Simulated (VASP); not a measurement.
# CrMo7S16 (a cell with a defect) in VASP: single point with PBEsol+U

Aim: the single point of CrMo7S16 (a cell with a defect) with PBEsol+U.

All numbers are computed with VASP 6.6.1; they aren't measurements. Logs are shortened: lines on timing, memory, paths and dates and some standing lists are left out, and cuts for length are marked.

**1. Starting point**

The cell holds a defect, 24 atoms: a = 6.338 Å, b = 6.338 Å, c = 12.324 Å, α = 90.00°, β = 90.00°, γ = 120.00°.

**2. Single point, PBEsol+U**

INCAR reads:

```
SYSTEM = CrMo7S16
PREC = Accurate
ENCUT = 350
EDIFF = 1E-5
ISMEAR = 0
SIGMA = 0.03
LREAL = Auto
LASPH = .TRUE.
NELM = 120
ALGO = Normal
ISIF = 2
LWAVE = .FALSE.
LCHARG = .FALSE.
LMAXMIX = 4
LDAU = .TRUE.
LDAUTYPE = 2
LDAUL = 2 -1 -1
LDAUU = 3 0 0
LDAUJ = 0 0 0
LDAUPRINT = 1
GGA = PS
NBANDS = 121
LORBIT = 11
NELECT = 205.0
KPAR = 4
```

KPOINTS reads:

```
Automatic mesh
0
G
  3 3 2
  0 0 0
```

POSCAR reads:

```
CrMo7S16
1.0
    6.3379960990      0.0000000000      0.0000000000
   -3.1689980495      5.4888656308      0.0000000000
    0.0000000000      0.0000000000     12.3240000000
Cr Mo S
1 7 16
Direct
    0.1666666667      0.3333333333      0.2500000000
    0.1666666667      0.8333333333      0.2500000000
    0.6666666667      0.3333333333      0.2500000000
    0.6666666667      0.8333333333      0.2500000000
    0.3333333333      0.1666666667      0.7500000000
    0.3333333333      0.6666666667      0.7500000000
    0.8333333333      0.1666666667      0.7500000000
    0.8333333333      0.6666666667      0.7500000000
    0.1666666667      0.3333333333      0.6230000000
    0.1666666667      0.8333333333      0.6230000000
    0.6666666667      0.3333333333      0.6230000000
    0.6666666667      0.8333333333      0.6230000000
    0.3333333333      0.1666666667      0.1230000000
    0.3333333333      0.6666666667      0.1230000000
    0.8333333333      0.1666666667      0.1230000000
    0.8333333333      0.6666666667      0.1230000000
    0.1666666667      0.3333333333      0.8770000000
    0.1666666667      0.8333333333      0.8770000000
    0.6666666667      0.3333333333      0.8770000000
    0.6666666667      0.8333333333      0.8770000000
    0.3333333333      0.1666666667      0.3770000000
    0.3333333333      0.6666666667      0.3770000000
    0.8333333333      0.1666666667      0.3770000000
    0.8333333333      0.6666666667      0.3770000000
```

Potentials or basis: VASP PAW PBE potentials, release 64 (Cr_pv, Mo_sv, S).

On the command line:

```bash
$ cat potpaw_PBE.64/Cr_pv/POTCAR potpaw_PBE.64/Mo_sv/POTCAR potpaw_PBE.64/S/POTCAR > POTCAR
$ mpirun -np 4 vasp_std > vasp.out
```

OUTCAR:

```text
SYSTEM = CrMo7S16
   PREC = Accurate
   ENCUT = 350
   EDIFF = 1E-5
   ISMEAR = 0
   LREAL = Auto
   LASPH = .TRUE.
   NELM = 120
   ISIF = 2
   GGA = PS
   LORBIT = 11
   NELECT = 205.0

 ion  position               nearest neighbor table
   1  0.167  0.333  0.250-  13 2.41  21 2.41  14 2.41  22 2.41  15 2.41  23 2.41   2 3.17   4 3.17
                             2 3.17   4 3.17   3 3.17   3 3.17
   2  0.167  0.833  0.250-  14 2.41  22 2.41  21 2.41  13 2.41  16 2.41  24 2.41   1 3.17   3 3.17
                             1 3.17   3 3.17   4 3.17   4 3.17
   3  0.667  0.333  0.250-  15 2.41  23 2.41  16 2.41  24 2.41  13 2.41  21 2.41   2 3.17   4 3.17
                             4 3.17   2 3.17   1 3.17   1 3.17
   4  0.667  0.833  0.250-  16 2.41  24 2.41  23 2.41  15 2.41  14 2.41  22 2.41   1 3.17   3 3.17
                             3 3.17   1 3.17   2 3.17   2 3.17
   5  0.333  0.167  0.750-   9 2.41  17 2.41  10 2.41  18 2.41  11 2.41  19 2.41   6 3.17   8 3.17
                             6 3.17   8 3.17   7 3.17   7 3.17
   6  0.333  0.667  0.750-  10 2.41  18 2.41  17 2.41   9 2.41  12 2.41  20 2.41   5 3.17   7 3.17
                             5 3.17   7 3.17   8 3.17   8 3.17
   7  0.833  0.167  0.750-  11 2.41  19 2.41  12 2.41  20 2.41   9 2.41  17 2.41   6 3.17   8 3.17
                             8 3.17   6 3.17   5 3.17   5 3.17
   8  0.833  0.667  0.750-  12 2.41  20 2.41  19 2.41  11 2.41  10 2.41  18 2.41   5 3.17   7 3.17
                             7 3.17   5 3.17   6 3.17   6 3.17
   9  0.167  0.333  0.623-   5 2.41   6 2.41   7 2.41
  10  0.167  0.833  0.623-   6 2.41   5 2.41   8 2.41
  11  0.667  0.333  0.623-   7 2.41   8 2.41   5 2.41
  12  0.667  0.833  0.623-   8 2.41   7 2.41   6 2.41
  13  0.333  0.167  0.123-   1 2.41   2 2.41   3 2.41
  14  0.333  0.667  0.123-   2 2.41   1 2.41   4 2.41
[... 8 lines left out ...]
  23  0.833  0.167  0.377-   3 2.41   4 2.41   1 2.41
  24  0.833  0.667  0.377-   4 2.41   3 2.41   2 2.41

  LATTYP: Found a hexagonal cell.
 ALAT       =     6.3379960990
 C/A-ratio  =     1.9444631722

  Lattice vectors:

 A1 = (   6.3379960990,   0.0000000000,   0.0000000000)
 A2 = (  -3.1689980495,   5.4888656308,   0.0000000000)
 A3 = (   0.0000000000,   0.0000000000,  12.3240000000)

Analysis of symmetry for initial positions (statically):
=====================================================================
 Subroutine PRICEL returns:
 Original cell was already a primitive cell.

 Routine SETGRP: Setting up the symmetry group for a
 hexagonal supercell.

 Subroutine GETGRP returns: Found 12 space group operations
 (whereof  2 operations were pure point group operations)
 out of a pool of 24 trial point group operations.

The static configuration has the point symmetry C_1h.
 The point group associated with its full space group is D_3h.

Analysis of symmetry for dynamics (positions and initial velocities):
=====================================================================
 Subroutine PRICEL returns:
 Original cell was already a primitive cell.

 Routine SETGRP: Setting up the symmetry group for a
 hexagonal supercell.

 Subroutine GETGRP returns: Found 12 space group operations
 (whereof  2 operations were pure point group operations)
 out of a pool of 24 trial point group operations.

The dynamic configuration has the point symmetry C_1h.
 The point group associated with its full space group is D_3h.

 Subroutine INISYM returns: Found 12 space group operations
 (whereof  2 operations are pure point group operations),
 and found     1 'primitive' translations

----------------------------------------------------------------------------------------

                                     Primitive cell

  volume of cell :     428.7324

  direct lattice vectors                    reciprocal lattice vectors
     6.337996099  0.000000000  0.000000000     0.157778576  0.091093503  0.000000000
    -3.168998049  5.488865631  0.000000000     0.000000000  0.182187007  0.000000000
     0.000000000  0.000000000 12.324000000     0.000000000  0.000000000  0.081142486
[... 124 lines left out ...]
   ISMEAR =     0;   SIGMA  =   0.03  broadening in eV -4-tet -1-fermi 0-gaus
   EFERMI_NEDOS =   21; number of points for ismear=-14 and -15
   IALGO  =     38    algorithm
   IMIX   =      4    mixing-type and parameters
     AMIX     =   0.40;   BMIX     =  1.00
     AMIX_MAG =   1.60;   BMIX_MAG =  1.00
  volume/ion in A,a.u.               =      17.86       120.55
  Fermi-wavevector in a.u.,A,eV,Ry     =   1.280159  2.419150 22.297336  1.638808
  Thomas-Fermi vector in A             =   2.412603
   LORBIT       =     11    0 simple, 1 ext, 2 COOP (PROOUT), +10 PAW based schemes
 LDA+U is selected, type is set to LDAUTYPE =  2
   angular momentum for each species LDAUL =     2   -1   -1
   U (eV)           for each species LDAUU =   3.0  0.0  0.0
   J (eV)           for each species LDAUJ =   0.0  0.0  0.0
   GGA     = PS    functional components
   LHFCALC =     F    Hartree Fock is set to
   AEXX    =    0.0000 exact exchange contribution
   IVDW    =     0    specifies the selected vdW correction
   LEPSILON=     F    determine dielectric tensor
   LRPA    =     F    only Hartree local field effects (RPA)
 non-spin polarized calculation
 Gauss-broadening in eV      SIGMA  =   0.03
  energy-cutoff  :      350.00
  volume of cell :      428.73
 maximum number of plane-waves:      6458
 NGX is ok and might be reduce to    40
   NGX = 19   NGY = 19   NGZ = 37

atom =   1  type =  1  l = 2

 onsite density matrix

spin component  1

  0.4129 -0.0000  0.0000 -0.0000  0.0000
 -0.0000  0.3742  0.0000 -0.0000 -0.0000
  0.0000  0.0000  0.4901 -0.0000 -0.0000
 -0.0000 -0.0000 -0.0000  0.3742  0.0000
  0.0000 -0.0000 -0.0000  0.0000  0.4129

spin component  2

  0.4129 -0.0000  0.0000 -0.0000  0.0000
 -0.0000  0.3742  0.0000 -0.0000 -0.0000
  0.0000  0.0000  0.4901 -0.0000 -0.0000
 -0.0000 -0.0000 -0.0000  0.3742  0.0000
  0.0000 -0.0000 -0.0000  0.0000  0.4129

 occupancies and eigenvectors

  o =  0.3742  v =  0.0000  1.0000  0.0000  0.0000  0.0000  0.0000  0.0000  0.0000  0.0000  0.0000      0.0000  0.0000  0.0000  0.0000  0.0000  0.0000  0.0000  0.0000  0.0000  0.0000
  o =  0.3742  v =  0.0000  0.0000  0.0000  0.0000  0.0000  0.0000  1.0000  0.0000  0.0000  0.0000      0.0000  0.0000  0.0000  0.0000  0.0000  0.0000  0.0000  0.0000  0.0000  0.0000
  o =  0.3742  v =  0.0000  0.0000  0.0000 -1.0000 -0.0000  0.0000  0.0000  0.0000  0.0000  0.0000      0.0000  0.0000  0.0000  0.0000  0.0000  0.0000  0.0000  0.0000  0.0000  0.0000
  o =  0.3742  v =  0.0000  0.0000  0.0000  0.0000  0.0000  0.0000  0.0000  0.0000 -1.0000 -0.0000      0.0000  0.0000  0.0000  0.0000  0.0000  0.0000  0.0000  0.0000  0.0000  0.0000
  o =  0.4129  v =  1.0000  0.0000  0.0000  0.0000  0.0000  0.0000  0.0000  0.0000  0.0000  0.0000      0.0000  0.0000  0.0000  0.0000  0.0000  0.0000  0.0000  0.0000  0.0000  0.0000
  o =  0.4129  v =  0.0000  0.0000  0.0000  0.0000  0.0000  1.0000  0.0000  0.0000  0.0000  0.0000      0.0000  0.0000  0.0000  0.0000  0.0000  0.0000  0.0000  0.0000  0.0000  0.0000
  o =  0.4129  v =  0.0000  0.0000  0.0000  0.0000  0.0000  0.0000  0.0000 -0.0000  0.0000 -1.0000      0.0000  0.0000  0.0000  0.0000  0.0000  0.0000  0.0000  0.0000  0.0000  0.0000
  o =  0.4129  v =  0.0000  0.0000 -0.0000  0.0000 -1.0000  0.0000  0.0000  0.0000  0.0000  0.0000      0.0000  0.0000  0.0000  0.0000  0.0000  0.0000  0.0000  0.0000  0.0000  0.0000
  o =  0.4901  v =  0.0000  0.0000  0.0000  0.0000  0.0000  0.0000  0.0000 -1.0000  0.0000  0.0000      0.0000  0.0000  0.0000  0.0000  0.0000  0.0000  0.0000  0.0000  0.0000  0.0000
  o =  0.4901  v =  0.0000  0.0000 -1.0000  0.0000  0.0000  0.0000  0.0000  0.0000  0.0000  0.0000      0.0000  0.0000  0.0000  0.0000  0.0000  0.0000  0.0000  0.0000  0.0000  0.0000

 number of electron     205.0000065 magnetization

 Free energy of the ion-electron system (eV)
  ---------------------------------------------------
  ext. energy  EPLUGINS =         0.00000000
  ---------------------------------------------------
  free energy    TOTEN  =      -187.85742153 eV

  energy without entropy =     -187.85512990  energy(sigma->0) =     -187.85627572

 E-fermi :   6.4417     XC(G=0): -10.9153

 val. band max:        6.4080363730   @ k =   0.3333   0.3333   0.0000
 cond. band min:       6.4695014858   @ k =   0.3333   0.3333   0.5000
 fundamental gap:      0.0614651129
 Fermi energy:         6.4416615367

 k-point     1 :       0.0000    0.0000    0.0000
  band No.  band energies     occupation
      1     -54.3507      2.00000
      2     -54.3207      2.00000
      3     -54.3207      2.00000
      4     -54.2796      2.00000
      5     -54.2400      2.00000
      6     -54.2392      2.00000
[... 691 lines left out ...]
    113       8.6766      0.00000
    114       8.7666      0.00000
 [bands above 114 left out]

------------------------ aborting loop because EDIFF is reached ----------------------------------------

  FORCE on cell =-STRESS in cart. coord.  units (eV):
  Direction    XX          YY          ZZ          XY          YZ          ZX
  --------------------------------------------------------------------------------------
  -------------------------------------------------------------------------------------
  Total      -25.6285463    -25.6285463    -26.6961916      0.0000000      0.0000000      0.0000000
  in kB      -95.7741483    -95.7741483    -99.7639500      0.0000000      0.0000000      0.0000000
  external PRESSURE =     -97.1040822 kB  Pullay stress =       0.0000000 kB

 VOLUME and BASIS-vectors are now :
 -----------------------------------------------------------------------------
  energy-cutoff  :      350.00
  volume of cell :      428.73
      direct lattice vectors                 reciprocal lattice vectors
     6.337996099  0.000000000  0.000000000     0.157778576  0.091093503  0.000000000
    -3.168998049  5.488865631  0.000000000     0.000000000  0.182187007  0.000000000
     0.000000000  0.000000000 12.324000000     0.000000000  0.000000000  0.081142486

 POSITION                                       TOTAL-FORCE (eV/Angst)
 -----------------------------------------------------------------------------------
      0.00000      1.82962      3.08100         0.000000      0.000000      0.000000
     -1.58450      4.57405      3.08100         0.161495      0.093239      0.000000
      3.16900      1.82962      3.08100        -0.000000     -0.186478      0.000000
      1.58450      4.57405      3.08100        -0.161495      0.093239      0.000000
      1.58450      0.91481      9.24300        -0.005284      0.003051      0.000000
     -0.00000      3.65924      9.24300         0.000000     -0.006101      0.000000
[... 16 lines left out ...]
      4.75350      0.91481      4.64615         0.487482      0.281448     -0.874217
      3.16900      3.65924      4.64615         0.000000      0.000000     -0.283113
 -----------------------------------------------------------------------------------
    total drift:                                0.000002     -0.000001      0.000000

  FREE ENERGIE OF THE ION-ELECTRON SYSTEM (eV)
  ---------------------------------------------------
  free  energy   TOTEN  =      -187.8574215328 eV

  energy  without entropy=     -187.8551299012  energy(sigma->0) =     -187.85627572

 total charge

# of ion       s       p       d       tot
------------------------------------------
    1        0.281   6.301   4.100  10.681
    2        2.296   6.219   3.898  12.413
    3        2.296   6.219   3.898  12.413
    4        2.296   6.219   3.898  12.413
    5        2.294   6.221   3.918  12.432
    6        2.294   6.221   3.918  12.432
[... 16 lines left out ...]
   23        1.362   2.269   0.000   3.631
   24        1.360   2.293   0.000   3.653
--------------------------------------------------
tot         38.114  86.400  31.464 155.978
```

It took 3.1 min on 4 MPI ranks of Intel Xeon 6975P-C (Granite Rapids), shared host; peak memory 0.42 GiB.

Results:

```
Free energy                                           : -187.8574 eV
Largest force                                         : 1.040 eV/Å
Band gap on the k mesh                                : none (metal or under the smearing width)
Valence electrons inside the program's atomic spheres : Cr 10.68; Mo 12.41, 12.43; S 3.65, 3.63
```

Forces on the atoms (eV/Å):
```
Cr   0.000  0.000  0.000
Mo   0.161  0.093  0.000
Mo   0.000 -0.186  0.000
Mo  -0.161  0.093  0.000
Mo  -0.005  0.003  0.000
Mo   0.000 -0.006  0.000
Mo   0.005  0.003  0.000
Mo   0.000  0.000  0.000
S    0.000  0.000  0.304
S    0.001  0.001  0.298
S    0.000 -0.001  0.298
S   -0.001  0.001  0.298
S   -0.487  0.281  0.874
S    0.000 -0.563  0.874
S    0.487  0.281  0.874
S    0.000  0.000  0.283
S    0.000  0.000 -0.304
S    0.001  0.001 -0.298
S    0.000 -0.001 -0.298
S   -0.001  0.001 -0.298
S   -0.487  0.281 -0.874
S    0.000 -0.563 -0.874
S    0.487  0.281 -0.874
S    0.000  0.000 -0.283
```

Eigenvalues of the final occupation matrices:
```tsv
site	spin	trace	eigenvalues
site 1 d	1	2.06	0.37 0.37 0.41 0.41 0.49
site 1 d	2	2.06	0.37 0.37 0.41 0.41 0.49
```

Caveat: the k mesh is coarse (spacing up to 0.38 Å⁻¹), so the values aren't converged; the cell is charged against a uniform background, so pressure and absolute levels hang on convention; the PAW data sets were made with another functional, which shifts forces and pressure a little; the run has no spin polarisation; U without spin polarisation on a metal has little footing. Spin polarisation is off, so any magnetic state and its effect on volume and gap are missing.
